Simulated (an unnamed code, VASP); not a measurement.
## Cross-check of BaTiO3 between VASP and the unnamed code

One calculation is typed for both programs; each brings its own data sets. How far apart do they land? The cell is taken from a series of runs on this material, whose earlier steps may have relaxed, scaled, displaced or heated it; both programs get it as it stands.

Method: plane waves, with VASP 6.6.1 beside it; r2SCAN with rVV10, in the unnamed code.

## Step 1: Set-up

The structure is tetragonal, space group P4mm (No. 99). The conventional cell has a = 3.990 Å, b = 3.990 Å, c = 4.023 Å, α = 90.00°, β = 90.00°, γ = 90.00°. Nearest to Ba lie 12 O at 2.80 to 2.87 Å. Nearest to Ti lie 6 O at 1.84 to 2.18 Å. O has 2 Ti at 1.84 to 2.18 Å and 4 Ba at 2.82 Å nearest. O has 2 Ti at 2.00 Å and 4 Ba at 2.80 to 2.87 Å nearest. Farther neighbours and most contacts between anions are not listed.

Structure file:

```cif
data_structure
_symmetry_space_group_name_H-M 'P 1'
_symmetry_Int_Tables_number 1
_cell_length_a 3.9905
_cell_length_b 3.9905
_cell_length_c 4.0230
_cell_angle_alpha 90.000
_cell_angle_beta 90.000
_cell_angle_gamma 90.000
_cell_volume 64.06
loop_
_atom_site_label
_atom_site_type_symbol
_atom_site_fract_x
_atom_site_fract_y
_atom_site_fract_z
_atom_site_occupancy
Ba1 Ba 0.00000 0.00000 0.00000 1
Ti2 Ti 0.50000 0.50000 0.52200 1
O3 O 0.50000 0.50000 0.97900 1
O4 O 0.50000 0.00000 0.48800 1
O5 O 0.00000 0.50000 0.48800 1
```

## Step 2: VASP: relaxation of cell and atoms, r2SCAN with rVV10

The relaxed volume is the usual yardstick between codes: in a stiff, nearly cubic crystal its relative difference is about their pressure difference at one cell divided by the bulk modulus.

Lines of VASP's logs that name or quote its potential files are left out.

Contents of INCAR:

```
SYSTEM = BaTiO3
PREC = Accurate
ENCUT = 660
EDIFF = 1E-07
NELM = 120
ISMEAR = 0
SIGMA = 0.02
LREAL = .FALSE.
ALGO = Normal
METAGGA = R2SCAN
LUSE_VDW = .TRUE.
IVDW_NL = 2
BPARAM = 11.95
CPARAM = 0.0093
LASPH = .TRUE.
NBANDS = 26
LORBIT = 11
LWAVE = .FALSE.
LCHARG = .FALSE.
ISIF = 3
IBRION = 2
NSW = 80
EDIFFG = -0.005
GGA_COMPAT = .FALSE.
NELMIN = 4
EFERMI = MIDGAP
LMIXTAU = .TRUE.
KPAR = 2
```

Contents of POSCAR:

```
BaTiO3
1.0
    3.9904800000      0.0000000000      0.0000000000
    0.0000000000      3.9904800000      0.0000000000
    0.0000000000      0.0000000000      4.0230300000
Ba Ti O
1 1 3
Direct
    0.0000000000      0.0000000000      0.0000000000
    0.5000000000      0.5000000000      0.5220000845
    0.5000000000      0.5000000000      0.9789999080
    0.5000000000      0.0000000000      0.4880000895
    0.0000000000      0.5000000000      0.4880000895
```

Contents of KPOINTS:

```
Automatic mesh
0
Gamma
6 6 6
0 0 0
```

The projector-augmented-wave data sets are Ba_sv, Ti_sv and O (PBE family, release 64).

Launch:

```console
$ mpirun -np 2 vasp_std
```

Numbers of over 12 decimals in the logs are rounded to 6 here.

What it wrote:

```text
[banner, memory and clock lines left out]
running    2 mpi-ranks, on    1 nodes
 distrk:  each k-point on    1 cores,    2 groups
 distr:  one band on    1 cores,    1 groups

 POSCAR found type information on POSCAR BaTiO
 POSCAR found :  3 types and       5 ions
|                                                                             |
|               ----> ADVICE to this user running VASP <----                  |
|                                                                             |
|     You have switched on vdW-DFT.                                           |
|     This routine was written and supplied by Jiri Klimes. We recommend      |
|     that you carefully read and cite the following publications:            |
|       J. Klimes, D.R. Bowler, A. Michelides                                 |
|          J. Phys.: Cond Matt. 22 022201 (2010)                              |
|       J. Klimes, D.R. Bowler, A. Michelides                                 |
|          Phys. Rev. B. 83, 195131 (2011)                                    |
|     and references therein.                                                 |
|                                                                             |

|                                                                             |
|               ----> ADVICE to this user running VASP <----                  |
|                                                                             |
|     You enforced a specific xc type in the INCAR file but a different       |
|     [... a line on the potential file left out ...]
|     I HOPE YOU KNOW WHAT YOU ARE DOING!                                     |
|                                                                             |

 LDA part: xc-table for (None), standard interpolation
 POSCAR, INCAR and KPOINTS ok, starting setup
 FFT: planning ... GRIDC
 FFT: planning ... GRID_SOFT
 FFT: planning ... GRID
 WAVECAR not read
 entering main loop
       N       E                     dE             d eps       ncg     rms          rms(c)
Total rVV10 correction in eV:      0.8266979    40.4349268
Total rVV10 correction in eV:      0.8266979    40.4349268
DAV:   1     0.469711126487E+03    0.46971E+03   -0.24998E+04  2080   0.205E+03
DAV:   2    -0.362470049063E+02   -0.50596E+03   -0.48958E+03  2366   0.515E+02
DAV:   3    -0.931005711418E+02   -0.56854E+02   -0.56229E+02  3008   0.162E+02
DAV:   4    -0.960116934499E+02   -0.29111E+01   -0.29056E+01  3112   0.323E+01
DAV:   5    -0.961081031589E+02   -0.96410E-01   -0.96373E-01  2926   0.471E+00    0.233E+01
Total rVV10 correction in eV:      0.8774287    40.4349269
Total rVV10 correction in eV:      0.8774287    40.4349269
DAV:   6    -0.736975698932E+02    0.22411E+02   -0.43739E+01  2922   0.748E+01    0.701E+00
Total rVV10 correction in eV:      0.8825144    40.4349268
Total rVV10 correction in eV:      0.8825144    40.4349268
DAV:   7    -0.726117477130E+02    0.10858E+01   -0.49595E+00  2618   0.151E+01    0.458E+00
Total rVV10 correction in eV:      0.8976832    40.4349268
Total rVV10 correction in eV:      0.8976832    40.4349268
DAV:   8    -0.755708941298E+02   -0.29591E+01   -0.16744E+00  2482   0.113E+01    0.200E+00
Total rVV10 correction in eV:      0.8987785    40.4349268
Total rVV10 correction in eV:      0.8987785    40.4349268
DAV:   9    -0.730143994705E+02    0.25565E+01   -0.12929E+00  2270   0.936E+00    0.999E-01
Total rVV10 correction in eV:      0.9024323    40.4349268
Total rVV10 correction in eV:      0.9024323    40.4349268
DAV:  10    -0.733453550615E+02   -0.33096E+00   -0.33945E-01  2410   0.486E+00    0.572E-01
Total rVV10 correction in eV:      0.9067072    40.4349268
Total rVV10 correction in eV:      0.9067072    40.4349268
DAV:  11    -0.731982154256E+02    0.14714E+00   -0.86298E-02  2758   0.268E+00    0.443E-01
Total rVV10 correction in eV:      0.9060225    40.4349268
Total rVV10 correction in eV:      0.9060225    40.4349268
DAV:  12    -0.733421333318E+02   -0.14392E+00   -0.77607E-02  2622   0.246E+00    0.146E-01
Total rVV10 correction in eV:      0.9067220    40.4349268
Total rVV10 correction in eV:      0.9067220    40.4349268
DAV:  13    -0.733506560765E+02   -0.85227E-02   -0.74075E-03  2480   0.858E-01    0.585E-02
Total rVV10 correction in eV:      0.9068572    40.4349268
Total rVV10 correction in eV:      0.9068572    40.4349268
DAV:  14    -0.733508904636E+02   -0.23439E-03   -0.20854E-03  2652   0.438E-01    0.231E-02
Total rVV10 correction in eV:      0.9068814    40.4349268
Total rVV10 correction in eV:      0.9068814    40.4349268
DAV:  15    -0.733514945498E+02   -0.60409E-03   -0.84984E-04  2322   0.312E-01    0.416E-02
[...]
bond charge predicted
       N       E                     dE             d eps       ncg     rms          rms(c)
Total rVV10 correction in eV:      0.9114702    40.4349266
Total rVV10 correction in eV:      0.9114702    40.4349266
DAV:   1    -0.733596815544E+02   -0.37421E-04   -0.43419E-03  2466   0.765E-01    0.596E-02
Total rVV10 correction in eV:      0.9116425    40.4349266
Total rVV10 correction in eV:      0.9116425    40.4349266
DAV:   2    -0.733596547780E+02    0.26776E-04   -0.33774E-04  2214   0.156E-01    0.261E-02
Total rVV10 correction in eV:      0.9117373    40.4349266
Total rVV10 correction in eV:      0.9117373    40.4349266
DAV:   3    -0.733596464475E+02    0.83305E-05   -0.60973E-05  2820   0.552E-02    0.861E-03
Total rVV10 correction in eV:      0.9117307    40.4349266
Total rVV10 correction in eV:      0.9117307    40.4349266
DAV:   4    -0.733596446455E+02    0.18020E-05   -0.86041E-06  2990   0.265E-02    0.665E-03
Total rVV10 correction in eV:      0.9117269    40.4349266
Total rVV10 correction in eV:      0.9117269    40.4349266
DAV:   5    -0.733596440743E+02    0.57119E-06   -0.10914E-06  2640   0.969E-03    0.294E-03
Total rVV10 correction in eV:      0.9117321    40.4349266
Total rVV10 correction in eV:      0.9117321    40.4349266
DAV:   6    -0.733596435946E+02    0.47973E-06   -0.12143E-06  3284   0.705E-03    0.190E-03
Total rVV10 correction in eV:      0.9117334    40.4349266
Total rVV10 correction in eV:      0.9117334    40.4349266
DAV:   7    -0.733596429874E+02    0.60721E-06   -0.24068E-07  1968   0.555E-03    0.616E-04
Total rVV10 correction in eV:      0.9117331    40.4349266
Total rVV10 correction in eV:      0.9117331    40.4349266
DAV:   8    -0.733596430152E+02   -0.27859E-07   -0.18496E-07  1528   0.515E-03
Total rVV10 correction in eV:      0.9117325    40.4349266
Total rVV10 correction in eV:      0.9117325    40.4349266
Total rVV10 correction in eV:      0.9117331    40.4349266
Total rVV10 correction in eV:      0.9117331    40.4349266
  11 F= -.73359643E+02 E0= -.73359643E+02  d E =-.901641E-04
[...]
12 F= -.73359645E+02 E0= -.73359645E+02  d E =-.925075E-04
[...]
13 F= -.73359653E+02 E0= -.73359653E+02  d E =-.798294E-05
[...]
14 F= -.73359655E+02 E0= -.73359655E+02  d E =-.100638E-04
 curvature:  -2.06 expect dE=-0.117E-04 dE for cont linesearch -0.534E-08
 trial: gam=-0.04046 g(F)=  0.404E-05 g(S)=  0.165E-05 ort = 0.387E-06 (trialstep = 0.779E+00)
 search vector abs. value=  0.575E-05
 bond charge predicted
       N       E                     dE             d eps       ncg     rms          rms(c)
Total rVV10 correction in eV:      0.9116877    40.4349266
Total rVV10 correction in eV:      0.9116877    40.4349266
DAV:   1    -0.733596608492E+02   -0.54558E-05   -0.85787E-04  2086   0.232E-01    0.202E-02
Total rVV10 correction in eV:      0.9116347    40.4349266
Total rVV10 correction in eV:      0.9116347    40.4349266
DAV:   2    -0.733596576188E+02    0.32305E-05   -0.29360E-05  2528   0.427E-02    0.977E-03
Total rVV10 correction in eV:      0.9116111    40.4349266
Total rVV10 correction in eV:      0.9116111    40.4349266
DAV:   3    -0.733596564289E+02    0.11898E-05   -0.67107E-06  2832   0.199E-02    0.303E-03
Total rVV10 correction in eV:      0.9116108    40.4349266
Total rVV10 correction in eV:      0.9116108    40.4349266
DAV:   4    -0.733596566283E+02   -0.19932E-06   -0.88635E-07  2474   0.819E-03    0.161E-03
Total rVV10 correction in eV:      0.9116121    40.4349266
Total rVV10 correction in eV:      0.9116121    40.4349266
DAV:   5    -0.733596568706E+02   -0.24232E-06   -0.16195E-07  1372   0.392E-03    0.697E-04
Total rVV10 correction in eV:      0.9116133    40.4349266
Total rVV10 correction in eV:      0.9116133    40.4349266
DAV:   6    -0.733596570840E+02   -0.21345E-06   -0.21754E-07  1704   0.419E-03    0.625E-04
Total rVV10 correction in eV:      0.9116127    40.4349266
Total rVV10 correction in eV:      0.9116127    40.4349266
DAV:   7    -0.733596571746E+02   -0.90602E-07   -0.47026E-08  1100   0.208E-03
Total rVV10 correction in eV:      0.9116113    40.4349266
Total rVV10 correction in eV:      0.9116113    40.4349266
Total rVV10 correction in eV:      0.9116119    40.4349266
Total rVV10 correction in eV:      0.9116119    40.4349266
  15 F= -.73359657E+02 E0= -.73359657E+02  d E =-.175215E-05
 trial-energy change:   -0.000002  1 .order   -0.000002   -0.000004    0.000001
 step:   0.6819(harm=  0.6819)  dis= 0.00011  next Energy=   -73.359657 (dE=-0.193E-05)
 reached required accuracy - stopping structural energy minimisation
```

From OUTCAR (step 2):

```text
ion  position               nearest neighbor table
   1  0.000  0.000  0.000-   4 2.80   5 2.80   5 2.80   4 2.80   3 2.82   3 2.82   3 2.82   3 2.82
                             4 2.87   5 2.87   4 2.87   5 2.87   2 3.41   2 3.41   2 3.41   2 3.41
   2  0.500  0.500  0.522-   3 1.84   4 2.00   5 2.00   4 2.00   5 2.00   3 2.18   1 3.41   1 3.41
                             1 3.41   1 3.41   1 3.52   1 3.52   1 3.52   1 3.52
   3  0.500  0.500  0.979-   2 1.84   2 2.18   1 2.82   1 2.82   1 2.82   1 2.82
   4  0.500  0.000  0.488-   2 2.00   2 2.00   1 2.80   1 2.80   1 2.87   1 2.87
   5  0.000  0.500  0.488-   2 2.00   2 2.00   1 2.80   1 2.80   1 2.87   1 2.87

  LATTYP: Found a simple tetragonal cell.
 ALAT       =     3.9904800000
 C/A-ratio  =     1.0081569135

 Subroutine GETGRP returns: Found  8 space group operations
 (whereof  8 operations were pure point group operations)

The static configuration has the point symmetry C_4v.

 Found     40 irreducible k-points:

   k-points           NKPTS =     40   k-points in BZ     NKDIM =     40   number of bands    NBANDS=     26

   dimension x,y,z NGX =    36 NGY =   36 NGZ =   36
   dimension x,y,z NGXF=    72 NGYF=   72 NGZF=   72

   ENCUT  =  660.0 eV  48.51 Ry    6.96 a.u.   8.36  8.36  8.43*2*pi/ulx,y,z

   NELECT =      40.0000    total number of electrons

 k-points in reciprocal lattice and weights: Automatic mesh
   0.00000000  0.00000000  0.00000000       0.005
   0.16666667  0.00000000  0.00000000       0.019
   0.33333333  0.00000000  0.00000000       0.019
   0.50000000  0.00000000  0.00000000       0.009
   0.16666667  0.16666667  0.00000000       0.019
   0.33333333  0.16666667  0.00000000       0.037
   0.50000000  0.16666667  0.00000000       0.019
   0.33333333  0.33333333  0.00000000       0.019
   0.50000000  0.33333333  0.00000000       0.019
[...]
0.50000000  0.33333333  0.50000000       0.019
   0.50000000  0.50000000  0.50000000       0.005

 average (electrostatic) potential at core
       1 -38.0744       2 -81.5575       3 -73.5356       4 -73.3377       5 -73.3377

 E-fermi :   4.6557

 k-point     1 :       0.0000    0.0000    0.0000
  band No.  band energies     occupation
    ...
     16       2.1233      2.00000
     17       2.3086      2.00000
     18       3.0254      2.00000
     19       3.1445      2.00000
     20       3.1445      2.00000
     21       5.7463      0.00000
     22       6.0849      0.00000
     23       6.0849      0.00000
     24       7.8862      0.00000
     25       8.0160      0.00000
    ...

 k-point     2 :       0.1667    0.0000    0.0000
  band No.  band energies     occupation
    ...
     16       1.9166      2.00000
     17       2.1609      2.00000
     18       2.5917      2.00000
     19       2.8960      2.00000
     20       2.9913      2.00000
     21       6.0926      0.00000
     22       6.2639      0.00000
     23       6.3418      0.00000
     24       7.9814      0.00000
     25       8.6156      0.00000
    ...

 k-point     3 :       0.3333    0.0000    0.0000
  band No.  band energies     occupation
    ...
     16       1.6890      2.00000
     17       1.7827      2.00000
     18       1.9996      2.00000
     19       2.5208      2.00000
     20       2.6507      2.00000
     21       6.1660      0.00000
     22       7.0811      0.00000
     23       7.0905      0.00000
     24       7.9728      0.00000
     25       9.4772      0.00000
    ...

  Total        0.0072055      0.0072055      0.0080039      0.0000000      0.0000000      0.0000000
  in kB        0.1787013      0.1787013      0.1985020      0.0000000      0.0000000      0.0000000
  external PRESSURE =       0.1853016 kB  Pullay stress =       0.0000000 kB

  energy-cutoff  :      660.00
  volume of cell :       64.60
      direct lattice vectors                 reciprocal lattice vectors
     3.982902439  0.000000000  0.000000000     0.251073185  0.000000000  0.000000000
     0.000000000  3.982902439  0.000000000     0.000000000  0.251073185  0.000000000
     0.000000000 -0.000000000  4.072363888     0.000000000 -0.000000000  0.245557624

 POSITION                                       TOTAL-FORCE (eV/Angst)
 -----------------------------------------------------------------------------------
      0.00000     -0.00000      0.01756         0.000000     -0.000000      0.000675
      1.99145      1.99145      2.12159         0.000000      0.000000     -0.002100
      1.99145      1.99145      3.97214         0.000000      0.000000     -0.000698
      1.99145     -0.00000      1.98798         0.000000     -0.000000      0.001061
      0.00000      1.99145      1.98798        -0.000000     -0.000000      0.001061
 -----------------------------------------------------------------------------------
    total drift:                                0.000000      0.000000      0.006097

  FREE ENERGIE OF THE ION-ELECTRON SYSTEM (eV)
  ---------------------------------------------------
  free  energy   TOTEN  =       -73.3596571746 eV

  energy  without entropy=      -73.3596571746  energy(sigma->0) =      -73.35965717

 reached required accuracy - stopping structural energy minimisation

 total charge
# of ion       s       p       d       tot
------------------------------------------
    1        2.017   5.664   0.303   7.984
    2        2.213   6.272   1.679  10.164
    3        1.567   3.496   0.000   5.063
    4        1.563   3.499   0.000   5.062
    5        1.563   3.499   0.000   5.062
--------------------------------------------------
tot          8.923  22.431   1.981  33.335

[... 3 further parts left out ...]
```

This run has no spin polarisation, so a moment on Ti, if there is one, isn't seen. Harder data sets than Ba_sv exist (the GW ones), and pressures, volumes and forces can shift noticeably with them.

(Part 1 of 2 ends here.)

[Lines on the potential files, build, host, timing and source positions are cut from VASP's logs without a mark.]

[Logs are printed without paths, hosts, clocks, repeated set-up lines and the standing remarks that a program may print on its own settings, such as how far it seeks lower states.]

[Hosts, paths, dates, database ids (printed as entryN), source tags and the programs' standing remarks are cut or masked in the printed files.]

[VASP runs that did not converge can be left out without a line of their own.]
